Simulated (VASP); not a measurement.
Input of a VASP 6.6.1 run:

Contents of INCAR:

```
SYSTEM = CoO
PREC = Accurate
ENCUT = 520
EDIFF = 1E-8
LREAL = .FALSE.
LASPH = .TRUE.
LWAVE = .FALSE.
LCHARG = .FALSE.
ALGO = Normal
NELM = 100
ISMEAR = 1
SIGMA = 0.1
GGA = PE
ISPIN = 2
MAGMOM = 2 0
LMAXMIX = 4
ELPH_MODE = TRANSPORT
ELPH_SCATTERING_APPROX = CRTA
TRANSPORT_RELAXATION_TIME = 1E-14
ELPH_ISMEAR = -24
ELPH_SELFEN_TEMPS = 300 600
TRANSPORT_NEDOS = 501
KPAR = 4
ELPH_SELFEN_MU_RANGE = -0.5 0.5 11
```

Contents of KPOINTS:

```
k-points
0
Gamma
  13 13 13
```

The input KPOINTS_ELPH:

```
Automatic mesh
0
Gamma
  43 43 43
  0 0 0
```

The input POSCAR:

```
CoO
1.0
    0.0000000000      2.1315000000      2.1315000000
    2.1315000000      0.0000000000      2.1315000000
    2.1315000000      2.1315000000      0.0000000000
Co O
1 1
Direct
    0.0000000000      0.0000000000      0.0000000000
    0.5000000000      0.5000000000      0.5000000000
```

Potentials or basis: VASP PAW PBE potentials, release 64 (Co, O).

The run is started by

```sh
$ cat potpaw_PBE.64/Co/POTCAR potpaw_PBE.64/O/POTCAR > POTCAR
$ mpirun -np 4 vasp_std > vasp.out
```

(1) Estimate the band gap on the k mesh.

## Answers

(1) none (metal or under the smearing width).

Caveat: semilocal functionals often make such compounds metallic where correlation or magnetic order opens a gap, which also shifts bond lengths.

The VASP run behind this (2 atoms in its input) took 87 s of wall time on 4 MPI ranks of Intel Xeon Platinum 8375C (Ice Lake). The host was shared with other jobs, which can slow a run.
